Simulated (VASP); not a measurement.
# Be2B: single point with PBEsol

The system is Be2B.

```
Be B
1.0
     0.00000    2.30656    2.30656
     2.30656    0.00000    2.30656
     2.30656    2.30656    0.00000
Be B
2 1
Cartesian
  1.1533 1.1533 1.1533
  3.4598 3.4598 3.4598
  0.0000 0.0000 0.0000
```

The cell isn't the ideal one: strained and moved within the space group.

* Program: VASP 6.6.1
* Task: single point
* Functional: PBEsol
* Potentials or basis: VASP PAW PBE potentials, release 64 (Be, B)
* Cutoff: 520 eV
* k mesh: 16 × 16 × 16
* Occupations: gaussian, width 0.1 eV
* Spin: no spin polarisation
* Dipole correction: no
* Further INCAR settings: ALGO = Normal; EDIFF = 1e-06; NBANDS = 10

```
Pressure               : -5.1 GPa
Band gap on the k mesh : none (metal or under the smearing width)
```

Levels at points of the mesh, in eV from the Fermi level:
```tsv
k point	band 1	band 2	band 3	band 4	band 5	band 6	band 7	band 8	band 9
(0.00, 0.00, 0.00)	-11.19	2.75	2.75	2.75	4.42	4.42	4.42	10.49	12.45
(0.50, 0.00, 0.00)	-7.92	-6.47	0.58	0.58	5.27	5.27	8.53	10.74	14.73
(0.50, 0.50, 0.00)	-7.02	-4.76	-2.45	-2.45	3.33	5.17	14.68	14.68	14.85
```

It took 12 s on 1 thread of Intel(R) Xeon(R) Platinum 8488C (Sapphire Rapids), on a shared host, peak memory 0.16 GiB.

Caveat: the PAW data sets were made with another functional, which shifts forces and pressure a little.
